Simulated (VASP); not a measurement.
# BAs: molecular dynamics with a thermostat

BAs, F-43m (no. 216), 8 atoms in the cell. PBE, molecular dynamics; PAW potentials As, B (PBE set).

Ensemble: NVT; Temperature set (K): 600.

## Input

INCAR:
```
SYSTEM = BAs
GGA = PE ; PREC = Normal
ENCUT = 320 ; EDIFF = 1E-5
NELMIN = 4 ; NELM = 60
ALGO = Normal ; LREAL = Auto
LASPH = .TRUE. ; ISMEAR = 0
SIGMA = 0.05 ; ISYM = 0
LWAVE = .FALSE. ; LCHARG = .FALSE.
IBRION = 0 ; NSW = 80
POTIM = 1.0 ; TEBEG = 600
TEEND = 600 ; ISIF = 2
MDALGO = 1 ; ANDERSEN_PROB = 0.05
RANDOM_SEED = 428448 0 0 ; KPAR = 2
```

KPOINTS:
```
k-points
0
Monkhorst-Pack
  2 2 2
```

POSCAR:
```
BAs
1.0
    4.7770000000      0.0000000000      0.0000000000
    0.0000000000      4.7770000000      0.0000000000
    0.0000000000      0.0000000000      4.7770000000
As B
4 4
Direct
    0.2500000000      0.2500000000      0.2500000000
    0.2500000000      0.7500000000      0.7500000000
    0.7500000000      0.2500000000      0.7500000000
    0.7500000000      0.7500000000      0.2500000000
    0.0000000000      0.0000000000      0.0000000000
    0.0000000000      0.5000000000      0.5000000000
    0.5000000000      0.0000000000      0.5000000000
    0.5000000000      0.5000000000      0.0000000000
```

Commands:
```
cat potpaw_PBE.64/As/POTCAR potpaw_PBE.64/B/POTCAR > POTCAR
mpirun -np 2 vasp_std > vasp.out
```

## Result

- Mean temperature (K): 516
- Rise of the mean potential energy above the start (meV/atom): 48.9
- Electronic steps per ionic step after the first: 4.0

Course of the run:

| Time (fs) | Temperature (K) | Potential energy less the first (meV/atom) |
|---|---|---|
| 1 | 600 | 0.0 |
| 7 | 404 | 22.2 |
| 13 | 188 | 46.5 |
| 19 | 406 | 35.4 |
| 25 | 215 | 31.8 |
| 31 | 485 | 38.3 |
| 37 | 215 | 46.3 |
| 44 | 536 | 57.3 |
| 50 | 660 | 41.4 |
| 56 | 747 | 56.1 |
| 62 | 835 | 59.1 |
| 68 | 691 | 70.1 |
| 74 | 521 | 89.2 |
| 80 | 644 | 83.0 |

REPORT:
```
MDALGO =   1
         ANDERSEN_PROB =  0.05000000
               SCALING =       0
                 CNEXP =     9.000   14.000
           RANDOM_SEED =            428448                0                0

   original number of atomic DOF:         21
   number of independent constraints:      0
   number of active DOF:                  21

========================================
         MD step No.       1
========================================

  Atomic velocities initialized by STEP_tb

  >Energies
                    E_tot             E_pot             E_kin               EPS                ES
   e_b>   -0.44479315E+02   -0.45022209E+02    0.54289432E+00    0.00000000E+00    0.00000000E+00

  >Temperature
               T_sim     T_inst
   tmprt>    600.000    599.999

  >Thermostat, num. of collisions:                0

           RANDOM_SEED =            428448              102                0

[... steps left out ...]

========================================
         MD step No.      80
========================================

  >Energies
                    E_tot             E_pot             E_kin               EPS                ES
   e_b>   -0.43776178E+02   -0.44358499E+02    0.58232022E+00    0.00000000E+00    0.00000000E+00

  >Temperature
               T_sim     T_inst
   tmprt>    600.000    643.572

  >Thermostat, num. of collisions:                1

           RANDOM_SEED =            428448             5000                0
```

OSZICAR:
```
N       E                     dE             d eps       ncg     rms          rms(c)
DAV:   1     0.762584630449E+02    0.76258E+02   -0.10264E+04   168   0.908E+02
DAV:   2    -0.417665621786E+02   -0.11803E+03   -0.11141E+03   241   0.167E+02
DAV:   3    -0.475673662907E+02   -0.58008E+01   -0.57513E+01   208   0.392E+01
DAV:   4    -0.476726480765E+02   -0.10528E+00   -0.10508E+00   230   0.465E+00
DAV:   5    -0.476731710014E+02   -0.52292E-03   -0.52288E-03   208   0.361E-01    0.100E+01
DAV:   6    -0.452978754323E+02    0.23753E+01   -0.58925E+00   220   0.106E+01    0.500E+00
DAV:   7    -0.450479738838E+02    0.24990E+00   -0.69612E-01   220   0.394E+00    0.191E+00
DAV:   8    -0.450191132994E+02    0.28861E-01   -0.75758E-02   168   0.155E+00    0.281E-01
DAV:   9    -0.450212949495E+02   -0.21817E-02   -0.34226E-03   208   0.356E-01    0.129E-01
DAV:  10    -0.450222081007E+02   -0.91315E-03   -0.16714E-03   168   0.219E-01    0.477E-02
DAV:  11    -0.450222103788E+02   -0.22781E-05   -0.26497E-04   194   0.836E-02    0.234E-02
DAV:  12    -0.450222089988E+02    0.13800E-05   -0.13780E-05   107   0.202E-02
[... left out ...]
     77 T=   613. E= -.43759600E+02 F= -.44314041E+02 E0= -.44314041E+02  EK= 0.55444E+00 SP= 0.00E+00 SK= 0.00E+00
     79 T=   641. E= -.43759736E+02 F= -.44340145E+02 E0= -.44340145E+02  EK= 0.58041E+00 SP= 0.00E+00 SK= 0.00E+00
[... last step whole ...]
       N       E                     dE             d eps       ncg     rms          rms(c)
DAV:   1    -0.443584787554E+02   -0.18334E-01   -0.62047E-05   178   0.895E-01    0.943E-03
DAV:   2    -0.443584994680E+02   -0.20713E-04   -0.20209E-04   188   0.111E-01    0.797E-03
DAV:   3    -0.443584990797E+02    0.38829E-06   -0.22358E-06   144   0.101E-02    0.605E-03
DAV:   4    -0.443584986670E+02    0.41273E-06   -0.31891E-06    99   0.106E-02
     80 T=   644. E= -.43776178E+02 F= -.44358499E+02 E0= -.44358499E+02  EK= 0.58232E+00 SP= 0.00E+00 SK= 0.00E+00
```

Limits: 80 fs of 8 atoms are too short for converged averages; the cell is only 4.8 Å across, so each atom moves in step with near copies of itself.

VASP 6.6.1 took 344 s on 2 cores (Intel Xeon Platinum 8259CL @ 2.50GHz (Skylake/Cascade Lake)), a shared host.
